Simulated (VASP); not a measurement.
# Ti2CCl2 (P-3m1) in VASP: single point with PBE

Aim: the single point of Ti2CCl2 with PBE.

Program: VASP 6.6.1. These are calculated values, not measurements. Logs are shortened: lines on timing, memory, paths and dates and some standing lists are left out, and cuts for length are marked.

### Step 1. The structure

Symmetry: P-3m1, No. 164, trigonal system. The conventional cell has a = 3.233 Å, b = 3.233 Å, c = 9.675 Å, α = 90.00°, β = 90.00°, γ = 120.00°. Ti (site symmetry 3m) has 3 C at 2.16 Å as nearest neighbours. Around C (site symmetry -3m) lie 6 Ti at 2.16 Å. Cl (site symmetry 3m) is surrounded by 3 Ti at 2.51 Å.

The cell comes from a database or a generator and needn't be the stable form of this composition.

### Step 2. Single point, PBE

File INCAR:

```
SYSTEM = Ti2CCl2
PREC = Accurate
ENCUT = 520
EDIFF = 1E-6
ISMEAR = 0
SIGMA = 0.1
LREAL = .FALSE.
LASPH = .TRUE.
NELM = 100
ALGO = Fast
ISIF = 2
LWAVE = .FALSE.
LCHARG = .FALSE.
GGA = PE
NBANDS = 29
```

File KPOINTS:

```
Automatic mesh
0
G
  15 15 4
  0 0 0
```

File POSCAR:

```
Ti2CCl2
1.0
    3.2328767260      0.0000000000      0.0000000000
   -1.6164383630      2.7997533721      0.0000000000
    0.0000000000      0.0000000000      9.6747352040
Ti C Cl
2 1 2
Direct
    0.3333333333      0.6666666667      0.6124850761
    0.6666666667      0.3333333333      0.3875149239
    0.0000000000      0.0000000000      0.5000000000
    0.3333333333      0.6666666667      0.2140915967
    0.6666666667      0.3333333333      0.7859084033
```

Potentials or basis: VASP PAW PBE potentials, release 64 (Ti_sv, C, Cl).

Run with:

```
cat potpaw_PBE.64/Ti_sv/POTCAR potpaw_PBE.64/C/POTCAR potpaw_PBE.64/Cl/POTCAR > POTCAR
mpirun -np 1 vasp_std > vasp.out
```

OUTCAR:

```text
SYSTEM = Ti2CCl2
   PREC = Accurate
   ENCUT = 520
   EDIFF = 1E-6
   ISMEAR = 0
   LREAL = .FALSE.
   LASPH = .TRUE.
   NELM = 100
   ISIF = 2
   GGA = PE

 ion  position               nearest neighbor table
   1  0.333  0.667  0.612-   3 2.16   3 2.16   3 2.16   5 2.51   5 2.51   5 2.51   2 2.87   2 2.87
                             2 2.87
   2  0.667  0.333  0.388-   3 2.16   3 2.16   3 2.16   4 2.51   4 2.51   4 2.51   1 2.87   1 2.87
                             1 2.87
   3  0.000  0.000  0.500-   1 2.16   2 2.16   2 2.16   1 2.16   2 2.16   1 2.16
   4  0.333  0.667  0.214-   2 2.51   2 2.51   2 2.51
   5  0.667  0.333  0.786-   1 2.51   1 2.51   1 2.51

  LATTYP: Found a hexagonal cell.
 ALAT       =     3.2328767260
 C/A-ratio  =     2.9926087581

  Lattice vectors:

 A1 = (   3.2328767260,   0.0000000000,   0.0000000000)
 A2 = (  -1.6164383630,   2.7997533721,   0.0000000000)
 A3 = (   0.0000000000,   0.0000000000,   9.6747352040)

Analysis of symmetry for initial positions (statically):
=====================================================================
 Subroutine PRICEL returns:
 Original cell was already a primitive cell.

 Routine SETGRP: Setting up the symmetry group for a
 hexagonal supercell.

 Subroutine GETGRP returns: Found 12 space group operations
 (whereof 12 operations were pure point group operations)
 out of a pool of 24 trial point group operations.

The static configuration has the point symmetry D_3d.

Analysis of symmetry for dynamics (positions and initial velocities):
=====================================================================
 Subroutine PRICEL returns:
 Original cell was already a primitive cell.

 Routine SETGRP: Setting up the symmetry group for a
 hexagonal supercell.

 Subroutine GETGRP returns: Found 12 space group operations
 (whereof 12 operations were pure point group operations)
 out of a pool of 24 trial point group operations.

The dynamic configuration has the point symmetry D_3d.

 Subroutine INISYM returns: Found 12 space group operations
 (whereof 12 operations are pure point group operations),
 and found     1 'primitive' translations

----------------------------------------------------------------------------------------

                                     Primitive cell

  volume of cell :      87.5685

  direct lattice vectors                    reciprocal lattice vectors
     3.232876726  0.000000000  0.000000000     0.309322033  0.178587159  0.000000000
    -1.616438363  2.799753372  0.000000000     0.000000000  0.357174318  0.000000000
     0.000000000  0.000000000  9.674735204     0.000000000  0.000000000  0.103362002

  length of vectors
     3.232876726  3.232876726  9.674735204     0.357174318  0.357174318  0.103362002

  position of ions in fractional coordinates (direct lattice)
     0.333333333  0.666666667  0.612485076
     0.666666667  0.333333333  0.387514924
     0.000000000  0.000000000  0.500000000
     0.333333333  0.666666667  0.214091597
     0.666666667  0.333333333  0.785908403

  ion indices of the primitive-cell ions
   primitive index   ion index
                 1           1
                 2           2
                 3           3
                 4           4
                 5           5

----------------------------------------------------------------------------------------

 KPOINTS: Automatic mesh

Automatic generation of k-mesh.
 Grid dimensions read from file:
 generate k-points for:   15   15    4

 Generating k-lattice:

  Cartesian coordinates                     Fractional coordinates (reciprocal lattice)
     0.020621469  0.011905811  0.000000000     0.066666667 -0.000000000  0.000000000
     0.000000000  0.023811621  0.000000000     0.000000000  0.066666667  0.000000000
     0.000000000  0.000000000  0.025840501     0.000000000  0.000000000  0.250000000

  Length of vectors
     0.023811621  0.023811621  0.025840501

  Shift w.r.t. Gamma in fractional coordinates (k-lattice)
     0.000000000  0.000000000  0.000000000

 Subroutine IBZKPT returns following result:
 ===========================================

 Found    100 irreducible k-points:

 Following reciprocal coordinates:
            Coordinates               Weight
  0.000000  0.000000  0.000000      1.000000
  0.066667  0.000000  0.000000      6.000000
  0.133333 -0.000000  0.000000      6.000000
  0.200000  0.000000  0.000000      6.000000
  0.266667 -0.000000  0.000000      6.000000
  0.333333  0.000000  0.000000      6.000000
[... 16 lines left out ...]
  0.333333  0.200000  0.000000     12.000000
  0.400000  0.200000  0.000000      6.000000
 [... further k-points ...]
   k-points           NKPTS =    100   k-points in BZ     NKDIM =    100   number of bands    NBANDS=     29
   number of dos      NEDOS =    301   number of ions     NIONS =      5
   total plane-waves  NPLWV =  41472
   dimension x,y,z NGX =    24 NGY =   24 NGZ =   72
   dimension x,y,z NGXF=    48 NGYF=   48 NGZF=  144
   ions per type =               2   1   2
   NGX,Y,Z   is equivalent  to a cutoff of  12.34, 12.34, 12.37 a.u.
   NGXF,Y,Z  is equivalent  to a cutoff of  24.68, 24.68, 24.74 a.u.
 SYSTEM =  Ti2CCl2
   PREC   = accura    normal or accurate (medium, high low for compatibility)
   ISTART =      0    job   : 0-new  1-cont  2-samecut
   ICHARG =      2    charge: 1-file 2-atom 10-const
   ISPIN  =      1    spin polarized calculation?
   LNONCOLLINEAR =      F non collinear calculations
   LSORBIT =      F    spin-orbit coupling
   LASPH  =      T    aspherical Exc in radial PAW
   ENCUT  =  520.0 eV  38.22 Ry    6.18 a.u.   6.01  6.01 17.99*2*pi/ulx,y,z
   NELM   =    100;   NELMIN=  2; NELMDL= -5     # of ELM steps
   EDIFF  = 0.1E-05   stopping-criterion for ELM
   LREAL  =      F    real-space projection
   EDIFFG = 0.1E-04   stopping-criterion for IOM
   NSW    =      0    number of steps for IOM
   IBRION =     -1    ionic relax: 0-MD 1-quasi-New 2-CG
   NFREE  =      0    steps in history (QN), initial steepest desc. (CG)
   ISIF   =      2    stress and relaxation
   ISYM   =      2    0-nonsym 1-usesym 2-fastsym
   POTIM  = 0.5000    time-step for ionic-motion
   TEBEG  =    0.0;   TEEND  =   0.0 temperature during run
   PSTRESS=    0.0 pullay stress
   NELECT =      42.0000    total number of electrons
   NUPDOWN=      -1.0000    fix difference up-down
   EMIN   =  10.00;   EMAX   =-10.00  energy-range for DOS
   EFERMI =   0.00;   METHOD = LEGACY
   ISMEAR =     0;   SIGMA  =   0.10  broadening in eV -4-tet -1-fermi 0-gaus
   EFERMI_NEDOS =   21; number of points for ismear=-14 and -15
   IALGO  =     68    algorithm
   IMIX   =      4    mixing-type and parameters
     AMIX     =   0.40;   BMIX     =  1.00
     AMIX_MAG =   1.60;   BMIX_MAG =  1.00
  volume/ion in A,a.u.               =      17.51       118.19
  Fermi-wavevector in a.u.,A,eV,Ry     =   1.281470  2.421628 22.343031  1.642166
  Thomas-Fermi vector in A             =   2.413838
   LORBIT       =      0    0 simple, 1 ext, 2 COOP (PROOUT), +10 PAW based schemes
   GGA     = PE    functional components
   LHFCALC =     F    Hartree Fock is set to
   AEXX    =    0.0000 exact exchange contribution
   IVDW    =     0    specifies the selected vdW correction
   LEPSILON=     F    determine dielectric tensor
   LRPA    =     F    only Hartree local field effects (RPA)
 non-spin polarized calculation
 RMM-DIIS sequential band-by-band and
 Gauss-broadening in eV      SIGMA  =   0.10
  energy-cutoff  :      520.00
  volume of cell :       87.57
 maximum number of plane-waves:      2396
   NGX = 13   NGY = 13   NGZ = 35

 number of electron      41.9999986 magnetization

 Free energy of the ion-electron system (eV)
  ---------------------------------------------------
  ext. energy  EPLUGINS =         0.00000000
  ---------------------------------------------------
  free energy    TOTEN  =       -35.47788678 eV

  energy without entropy =      -35.46884638  energy(sigma->0) =      -35.47336658

 E-fermi :   5.8248     XC(G=0):  -9.7945

 val. band max:        5.8171533051   @ k =   0.1333   0.1333   0.0000
 cond. band min:       5.8664471927   @ k =   0.2000   0.2000   0.0000
 fundamental gap:      0.0492938876
 Fermi energy:         5.8247753029

 k-point     1 :       0.0000    0.0000    0.0000
  band No.  band energies     occupation
      1     -51.6591      2.00000
      2     -51.5840      2.00000
      3     -28.1473      2.00000
      4     -27.8030      2.00000
      5     -27.7886      2.00000
      6     -27.7886      2.00000
[... 21 lines left out ...]
     28       8.1629      0.00000
     29      10.2934      0.00000

 k-point     2 :       0.0667    0.0000    0.0000
  band No.  band energies     occupation
      1     -51.6574      2.00000
      2     -51.5837      2.00000
      3     -28.1438      2.00000
      4     -27.8265      2.00000
      5     -27.7928      2.00000
      6     -27.7768      2.00000
[... 21 lines left out ...]
     28       8.3425      0.00000
     29      10.4670      0.00000

 k-point     3 :       0.1333   -0.0000    0.0000
  band No.  band energies     occupation
      1     -51.6522      2.00000
      2     -51.5828      2.00000
      3     -28.1342      2.00000
      4     -27.8669      2.00000
      5     -27.8042      2.00000
      6     -27.7711      2.00000
[... 21 lines left out ...]
     28       8.7503      0.00000
     29      10.9144      0.00000

 k-point     4 :       0.2000    0.0000    0.0000
  band No.  band energies     occupation
      1     -51.6444      2.00000
      2     -51.5818      2.00000
      3     -28.1206      2.00000
      4     -27.9161      2.00000
      5     -27.8200      2.00000
      6     -27.7872      2.00000
[... 597 lines left out ...]
     28       9.5956      0.00000
     29       9.7276      0.00000

 k-point    23 :       0.3333    0.2000    0.0000
  band No.  band energies     occupation
      1     -51.6061      2.00000
      2     -51.5858      2.00000
      3     -28.0749      2.00000
      4     -28.0441      2.00000
      5     -27.9469      2.00000
      6     -27.8244      2.00000
[... 21 lines left out ...]
     28       9.3898      0.00000
     29       9.7149      0.00000

 k-point    24 :       0.4000    0.2000    0.0000
  band No.  band energies     occupation
      1     -51.6028      2.00000
      2     -51.5874      2.00000
      3     -28.0662      2.00000
      4     -28.0582      2.00000
      5     -27.9491      2.00000
      6     -27.8308      2.00000
[... 21 lines left out ...]
     28       9.2417      0.00000
     29       9.6979      0.00000

 [... further k-points ...]
[... 5 lines left out ...]
  --------------------------------------------------------------------------------------
  -------------------------------------------------------------------------------------
  Total        0.0045222      0.0045222      0.0160132      0.0000000      0.0000000     -0.0000000
  in kB        0.0827385      0.0827385      0.2929822      0.0000000      0.0000000     -0.0000000
  external PRESSURE =       0.1528198 kB  Pullay stress =       0.0000000 kB

 VOLUME and BASIS-vectors are now :
 -----------------------------------------------------------------------------
  energy-cutoff  :      520.00
  volume of cell :       87.57
      direct lattice vectors                 reciprocal lattice vectors
     3.232876726  0.000000000  0.000000000     0.309322033  0.178587159  0.000000000
    -1.616438363  2.799753372  0.000000000     0.000000000  0.357174318  0.000000000
     0.000000000  0.000000000  9.674735204     0.000000000  0.000000000  0.103362002

 POSITION                                       TOTAL-FORCE (eV/Angst)
 -----------------------------------------------------------------------------------
     -0.00000      1.86650      5.92563        -0.000000      0.000000      0.019220
      1.61644      0.93325      3.74910         0.000000     -0.000000     -0.019220
      0.00000      0.00000      4.83737        -0.000000      0.000000      0.000000
     -0.00000      1.86650      2.07128         0.000000      0.000000     -0.003569
      1.61644      0.93325      7.60346         0.000000     -0.000000      0.003569
 -----------------------------------------------------------------------------------
    total drift:                                0.000000     -0.000000      0.000000

  FREE ENERGIE OF THE ION-ELECTRON SYSTEM (eV)
  ---------------------------------------------------
  free  energy   TOTEN  =       -35.4778867797 eV

  energy  without entropy=      -35.4688463791  energy(sigma->0) =      -35.47336658
```

Run time: 8.4 min. Hardware: 1 thread of Intel Xeon Platinum 8259CL at 2.50GHz (Skylake/Cascade Lake), shared host; peak memory 0.36 GiB.

What came out:

* Free energy: -35.4779 eV
* Pressure: 0.0 GPa
* Largest force: 0.019 eV/Å
* Band gap on the k mesh: none (metal or under the smearing width)

Forces on the atoms (eV/Å):
```
Ti   0.000  0.000  0.019
Ti   0.000  0.000 -0.019
C    0.000  0.000  0.000
Cl   0.000  0.000 -0.004
Cl   0.000  0.000  0.004
```

Caveat: this functional lacks dispersion, which binds the layers, so the pressure and a relaxed spacing across them are unreliable; semilocal functionals often make such compounds metallic where correlation or magnetic order opens a gap, which also shifts bond lengths.
